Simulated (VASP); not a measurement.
# YZn (Pm-3m) in VASP: notebook

The runs below take YZn through single point, with r2SCAN.

Program: VASP 6.6.1. These are calculated values, not measurements. Logs are shortened: lines on timing, memory, paths and dates and some standing lists are left out, and cuts for length are marked.

### 1 The cell of the first run

Symmetry: Pm-3m, No. 221, cubic system. Conventional cell: a = 3.600 Å, b = 3.600 Å, c = 3.600 Å, α = 90.00°, β = 90.00°, γ = 90.00°. Y (site symmetry m-3m) has 8 Zn at 3.12 Å and 6 Y at 3.60 Å within 4.1 Å. Zn (site symmetry m-3m) has 8 Y at 3.12 Å and 6 Zn at 3.60 Å within 4.1 Å.

### 2 Single point, r2SCAN (23.33 Å³/atom)

Input file POSCAR:

```
YZn
1.0
    3.5998758235      0.0000000000      0.0000000000
    0.0000000000      3.5998758235      0.0000000000
    0.0000000000      0.0000000000      3.5998758235
Y Zn
1 1
Direct
    0.0000000000      0.0000000000      0.0000000000
    0.5000000000      0.5000000000      0.5000000000
```

Input file INCAR.step1:

```
SYSTEM = YZn
PREC = Accurate
ENCUT = 520
ISMEAR = 0
SIGMA = 0.1
LREAL = .FALSE.
LASPH = .TRUE.
NELM = 80
NBANDS = 18
GGA = PE
ALGO = Normal
EDIFF = 1E-4
LWAVE = .TRUE.
LCHARG = .FALSE.
```

Input file INCAR.step2:

```
SYSTEM = YZn
PREC = Accurate
ENCUT = 520
EDIFF = 1E-6
ISMEAR = 0
SIGMA = 0.1
LREAL = .FALSE.
LASPH = .TRUE.
NELM = 80
ALGO = Normal
ISIF = 2
LWAVE = .FALSE.
LCHARG = .FALSE.
METAGGA = R2SCAN
LMIXTAU = .TRUE.
NBANDS = 18
ISTART = 1
```

Input file KPOINTS:

```
regular mesh
0
G
  12 12 12
  0 0 0
```

Potentials or basis: VASP PAW PBE potentials, release 64 (Y_sv, Zn).

Started as:

```
> cat potpaw_PBE.64/Y_sv/POTCAR potpaw_PBE.64/Zn/POTCAR > POTCAR
> cp INCAR.step1 INCAR
> mpirun -np 1 vasp_std > vasp.out
> cp INCAR.step2 INCAR
> mpirun -np 1 vasp_std > vasp.out
```

OUTCAR:

```text
SYSTEM = YZn
   PREC = Accurate
   ENCUT = 520
   EDIFF = 1E-6
   ISMEAR = 0
   LREAL = .FALSE.
   LASPH = .TRUE.
   NELM = 80
   ISIF = 2
   METAGGA = R2SCAN
   ISTART = 1

 ion  position               nearest neighbor table
   1  0.000  0.000  0.000-   2 3.12   2 3.12   2 3.12   2 3.12   2 3.12   2 3.12   2 3.12   2 3.12

   2  0.500  0.500  0.500-   1 3.12   1 3.12   1 3.12   1 3.12   1 3.12   1 3.12   1 3.12   1 3.12

  LATTYP: Found a simple cubic cell.
 ALAT       =     3.5998758235

  Lattice vectors:

 A1 = (   3.5998758235,   0.0000000000,   0.0000000000)
 A2 = (   0.0000000000,   3.5998758235,   0.0000000000)
 A3 = (   0.0000000000,   0.0000000000,   3.5998758235)

Analysis of symmetry for initial positions (statically):
=====================================================================
 Subroutine PRICEL returns:
 Original cell was already a primitive cell.

 Routine SETGRP: Setting up the symmetry group for a
 simple cubic supercell.

 Subroutine GETGRP returns: Found 48 space group operations
 (whereof 48 operations were pure point group operations)
 out of a pool of 48 trial point group operations.

The static configuration has the point symmetry O_h .

Analysis of symmetry for dynamics (positions and initial velocities):
=====================================================================
 Subroutine PRICEL returns:
 Original cell was already a primitive cell.

 Routine SETGRP: Setting up the symmetry group for a
 simple cubic supercell.

 Subroutine GETGRP returns: Found 48 space group operations
 (whereof 48 operations were pure point group operations)
 out of a pool of 48 trial point group operations.

The dynamic configuration has the point symmetry O_h .

 Subroutine INISYM returns: Found 48 space group operations
 (whereof 48 operations are pure point group operations),
 and found     1 'primitive' translations

----------------------------------------------------------------------------------------

                                     Primitive cell

  volume of cell :      46.6512

  direct lattice vectors                    reciprocal lattice vectors
     3.599875824  0.000000000  0.000000000     0.277787360  0.000000000  0.000000000
     0.000000000  3.599875824  0.000000000     0.000000000  0.277787360  0.000000000
     0.000000000  0.000000000  3.599875824     0.000000000  0.000000000  0.277787360

  length of vectors
     3.599875824  3.599875824  3.599875824     0.277787360  0.277787360  0.277787360

  position of ions in fractional coordinates (direct lattice)
     0.000000000  0.000000000  0.000000000
     0.500000000  0.500000000  0.500000000

  ion indices of the primitive-cell ions
   primitive index   ion index
                 1           1
                 2           2

----------------------------------------------------------------------------------------

 KPOINTS: regular mesh

Automatic generation of k-mesh.
 Grid dimensions read from file:
 generate k-points for:   12   12   12

 Generating k-lattice:

  Cartesian coordinates                     Fractional coordinates (reciprocal lattice)
     0.023148947  0.000000000  0.000000000     0.083333333  0.000000000  0.000000000
     0.000000000  0.023148947  0.000000000     0.000000000  0.083333333  0.000000000
     0.000000000  0.000000000  0.023148947     0.000000000  0.000000000  0.083333333

  Length of vectors
     0.023148947  0.023148947  0.023148947

  Shift w.r.t. Gamma in fractional coordinates (k-lattice)
     0.000000000  0.000000000  0.000000000

 Subroutine IBZKPT returns following result:
 ===========================================

 Found     84 irreducible k-points:

 Following reciprocal coordinates:
            Coordinates               Weight
  0.000000  0.000000  0.000000      1.000000
  0.083333  0.000000  0.000000      6.000000
  0.166667  0.000000  0.000000      6.000000
  0.250000  0.000000  0.000000      6.000000
  0.333333  0.000000  0.000000      6.000000
  0.416667  0.000000  0.000000      6.000000
[... 16 lines left out ...]
  0.333333  0.333333  0.000000     12.000000
  0.416667  0.333333  0.000000     24.000000
 [... further k-points ...]
   k-points           NKPTS =     84   k-points in BZ     NKDIM =     84   number of bands    NBANDS=     18
   number of dos      NEDOS =    301   number of ions     NIONS =      2
   total plane-waves  NPLWV =  21952
   dimension x,y,z NGX =    28 NGY =   28 NGZ =   28
   dimension x,y,z NGXF=    56 NGYF=   56 NGZF=   56
   ions per type =               1   1
   NGX,Y,Z   is equivalent  to a cutoff of  12.93, 12.93, 12.93 a.u.
   NGXF,Y,Z  is equivalent  to a cutoff of  25.86, 25.86, 25.86 a.u.
 SYSTEM =  YZn
   PREC   = accura    normal or accurate (medium, high low for compatibility)
   ISTART =      1    job   : 0-new  1-cont  2-samecut
   ICHARG =      0    charge: 1-file 2-atom 10-const
   ISPIN  =      1    spin polarized calculation?
   LNONCOLLINEAR =      F non collinear calculations
   LSORBIT =      F    spin-orbit coupling
   LASPH  =      T    aspherical Exc in radial PAW
   ENCUT  =  520.0 eV  38.22 Ry    6.18 a.u.   6.69  6.69  6.69*2*pi/ulx,y,z
   NELM   =     80;   NELMIN=  2; NELMDL=  0     # of ELM steps
   EDIFF  = 0.1E-05   stopping-criterion for ELM
   LREAL  =      F    real-space projection
   EDIFFG = 0.1E-04   stopping-criterion for IOM
   NSW    =      0    number of steps for IOM
   IBRION =     -1    ionic relax: 0-MD 1-quasi-New 2-CG
   NFREE  =      0    steps in history (QN), initial steepest desc. (CG)
   ISIF   =      2    stress and relaxation
   ISYM   =      2    0-nonsym 1-usesym 2-fastsym
   POTIM  = 0.5000    time-step for ionic-motion
   TEBEG  =    0.0;   TEEND  =   0.0 temperature during run
   PSTRESS=    0.0 pullay stress
   NELECT =      23.0000    total number of electrons
   NUPDOWN=      -1.0000    fix difference up-down
   EMIN   =  10.00;   EMAX   =-10.00  energy-range for DOS
   EFERMI =   0.00;   METHOD = LEGACY
   ISMEAR =     0;   SIGMA  =   0.10  broadening in eV -4-tet -1-fermi 0-gaus
   EFERMI_NEDOS =   21; number of points for ismear=-14 and -15
   IALGO  =     38    algorithm
   IMIX   =      4    mixing-type and parameters
     AMIX     =   0.40;   BMIX     =  1.00
     AMIX_MAG =   1.60;   BMIX_MAG =  1.00
  volume/ion in A,a.u.               =      23.33       157.41
  Fermi-wavevector in a.u.,A,eV,Ry     =   1.293292  2.443967 22.757161  1.672604
  Thomas-Fermi vector in A             =   2.424947
   LORBIT       =      0    0 simple, 1 ext, 2 COOP (PROOUT), +10 PAW based schemes
   METAGGA = R2SCAN    functional components
   LHFCALC =     F    Hartree Fock is set to
   AEXX    =    0.0000 exact exchange contribution
   IVDW    =     0    specifies the selected vdW correction
   LEPSILON=     F    determine dielectric tensor
   LRPA    =     F    only Hartree local field effects (RPA)
 non-spin polarized calculation
 Gauss-broadening in eV      SIGMA  =   0.10
  energy-cutoff  :      520.00
  volume of cell :       46.65
 maximum number of plane-waves:      1328
 NGX is ok and might be reduce to    28
   NGX = 13   NGY = 13   NGZ = 13

 number of electron      22.9999972 magnetization

 Free energy of the ion-electron system (eV)
  ---------------------------------------------------
  ext. energy  EPLUGINS =         0.00000000
  ---------------------------------------------------
  free energy    TOTEN  =       -29.99043232 eV

  energy without entropy =      -29.98226841  energy(sigma->0) =      -29.98635037

 E-fermi :   3.0657     XC(G=0): -11.0412

 val. band max:        3.0648266411   @ k =   0.1667   0.1667   0.0000
 cond. band min:       3.0762120498   @ k =   0.3333   0.2500   0.0833
 fundamental gap:      0.0113854087
 Fermi energy:         3.0657086677

 k-point     1 :       0.0000    0.0000    0.0000
  band No.  band energies     occupation
      1     -41.3613      2.00000
      2     -20.5511      2.00000
      3     -20.5511      2.00000
      4     -20.5511      2.00000
      5      -4.2564      2.00000
      6      -4.2564      2.00000
[... 10 lines left out ...]
     17       7.8396      0.00000
     18       7.8396      0.00000

 k-point     2 :       0.0833    0.0000    0.0000
  band No.  band energies     occupation
      1     -41.3598      2.00000
      2     -20.5731      2.00000
      3     -20.5492      2.00000
      4     -20.5492      2.00000
      5      -4.2522      2.00000
      6      -4.2448      2.00000
[... 10 lines left out ...]
     17       8.6053      0.00000
     18       8.6053      0.00000

 k-point     3 :       0.1667    0.0000    0.0000
  band No.  band energies     occupation
      1     -41.3557      2.00000
      2     -20.6326      2.00000
      3     -20.5440      2.00000
      4     -20.5440      2.00000
      5      -4.2406      2.00000
      6      -4.2138      2.00000
[... 10 lines left out ...]
     17       9.5629      0.00000
     18       9.5629      0.00000

 k-point     4 :       0.2500    0.0000    0.0000
  band No.  band energies     occupation
      1     -41.3501      2.00000
      2     -20.7127      2.00000
      3     -20.5370      2.00000
      4     -20.5370      2.00000
      5      -4.2249      2.00000
      6      -4.1723      2.00000
[... 375 lines left out ...]
      4     -20.5081      2.00000
      5      -4.1815      2.00000
      6      -4.1789      2.00000
[... 10 lines left out ...]
     17      10.5363      0.00000
     18      11.0164      0.00000

 k-point    23 :       0.3333    0.3333    0.0000
  band No.  band energies     occupation
      1     -41.3282      2.00000
      2     -20.7617      2.00000
      3     -20.7518      2.00000
      4     -20.5080      2.00000
      5      -4.1950      2.00000
      6      -4.1834      2.00000
[... 10 lines left out ...]
     17       9.3352      0.00000
     18      11.5667      0.00000

 k-point    24 :       0.4167    0.3333    0.0000
  band No.  band energies     occupation
      1     -41.3242      2.00000
      2     -20.8106      2.00000
      3     -20.7481      2.00000
      4     -20.5026      2.00000
      5      -4.2131      2.00000
      6      -4.1878      2.00000
[... 10 lines left out ...]
     17       9.6741      0.00000
     18      10.9735      0.00000

 [... further k-points ...]

------------------------ aborting loop because EDIFF is reached ----------------------------------------

  FORCE on cell =-STRESS in cart. coord.  units (eV):
  Direction    XX          YY          ZZ          XY          YZ          ZX
  --------------------------------------------------------------------------------------
  -------------------------------------------------------------------------------------
  Total       -0.5194751     -0.5194751     -0.5194751      0.0000000     -0.0000000     -0.0000000
  in kB      -17.8407341    -17.8407341    -17.8407341      0.0000000     -0.0000000     -0.0000000
  external PRESSURE =     -17.8407341 kB  Pullay stress =       0.0000000 kB

 VOLUME and BASIS-vectors are now :
 -----------------------------------------------------------------------------
  energy-cutoff  :      520.00
  volume of cell :       46.65
      direct lattice vectors                 reciprocal lattice vectors
     3.599875824  0.000000000  0.000000000     0.277787360  0.000000000  0.000000000
     0.000000000  3.599875824  0.000000000     0.000000000  0.277787360  0.000000000
     0.000000000  0.000000000  3.599875824     0.000000000  0.000000000  0.277787360

 POSITION                                       TOTAL-FORCE (eV/Angst)
 -----------------------------------------------------------------------------------
      0.00000      0.00000      0.00000         0.000000      0.000000      0.000000
      1.79994      1.79994      1.79994         0.000000      0.000000      0.000000
 -----------------------------------------------------------------------------------
    total drift:                                0.000000      0.000000      0.000000

  FREE ENERGIE OF THE ION-ELECTRON SYSTEM (eV)
  ---------------------------------------------------
  free  energy   TOTEN  =       -29.9904323211 eV

  energy  without entropy=      -29.9822684093  energy(sigma->0) =      -29.98635037
```

Run time: 4.5 min. Hardware: 1 thread of Intel Xeon 8259CL, shared host; peak memory 0.24 GiB.

What came out:

```
Free energy            : -29.9904 eV
Pressure               : -1.8 GPa
Band gap on the k mesh : zero (an odd number of electrons rules out a gap without spin polarisation)
```

Caveat: the PAW data sets were made with another functional, which shifts forces and pressure a little.

### 3 Single point, r2SCAN (24.00 Å³/atom)

This run uses another cell than the first one, of 24.00 Å³/atom.

Input file POSCAR:

```
YZn
1.0
    3.6344921376      0.0000000000      0.0000000000
    0.0000000000      3.6344921376      0.0000000000
    0.0000000000      0.0000000000      3.6344921376
Y Zn
1 1
Direct
    0.0000000000      0.0000000000      0.0000000000
    0.5000000000      0.5000000000      0.5000000000
```

Input file INCAR.step1:

```
SYSTEM = YZn
ALGO = Normal
EDIFF = 1E-4
ENCUT = 520
GGA = PE
ISMEAR = 0
LASPH = .TRUE.
LCHARG = .FALSE.
LREAL = .FALSE.
LWAVE = .TRUE.
NBANDS = 18
NELM = 100
PREC = Accurate
SIGMA = 0.1
```

Input file INCAR.step2:

```
SYSTEM = YZn
ALGO = Normal
EDIFF = 1E-6
ENCUT = 520
ISIF = 2
ISMEAR = 0
ISTART = 1
LASPH = .TRUE.
LCHARG = .TRUE.
LELF = .TRUE.
LMIXTAU = .TRUE.
LREAL = .FALSE.
LVHAR = .TRUE.
LWAVE = .FALSE.
METAGGA = R2SCAN
NBANDS = 18
NELM = 100
PREC = Accurate
SIGMA = 0.1
```

Input file KPOINTS:

```
k-points
0
G
  12 12 12
  0 0 0
```

Potentials or basis: VASP PAW PBE potentials, release 64 (Y_sv, Zn).

Started as:

```
> cat potpaw_PBE.64/Y_sv/POTCAR potpaw_PBE.64/Zn/POTCAR > POTCAR
> cp INCAR.step1 INCAR
> mpirun -np 1 vasp_std > vasp.out
> cp INCAR.step2 INCAR
> mpirun -np 1 vasp_std > vasp.out
```

Wall time 3.9 min (1 thread of Intel Xeon 8259CL, shared host); peak memory 0.24 GiB.

The run converged. Its results:

```yaml
Free_energy: -29.9682 eV
Pressure: -3.4 GPa
Band_gap_on_the_k_mesh: zero (an odd number of electrons rules out a gap without spin polarisation)
```

Levels at points of the mesh, in eV from the Fermi level:
```csv
k point,band 9,band 10,band 11,band 12,band 13,band 14,band 15,band 16
"(0.00, 0.00, 0.00)",-7.08,-7.08,0.12,0.12,4.31,4.31,4.31,4.66
"(0.50, 0.00, 0.00)",-7.06,-4.36,-3.42,0.63,1.52,1.52,4.45,5.59
"(0.50, 0.50, 0.00)",-6.97,-4.02,-0.40,-0.40,0.30,2.87,2.87,5.53
"(0.50, 0.50, 0.50)",-6.96,-1.87,-1.87,-1.87,-0.52,5.07,5.07,5.07
```

Caveat: the cell stands under tension; the PAW data sets were made with another functional, which shifts forces and pressure a little.
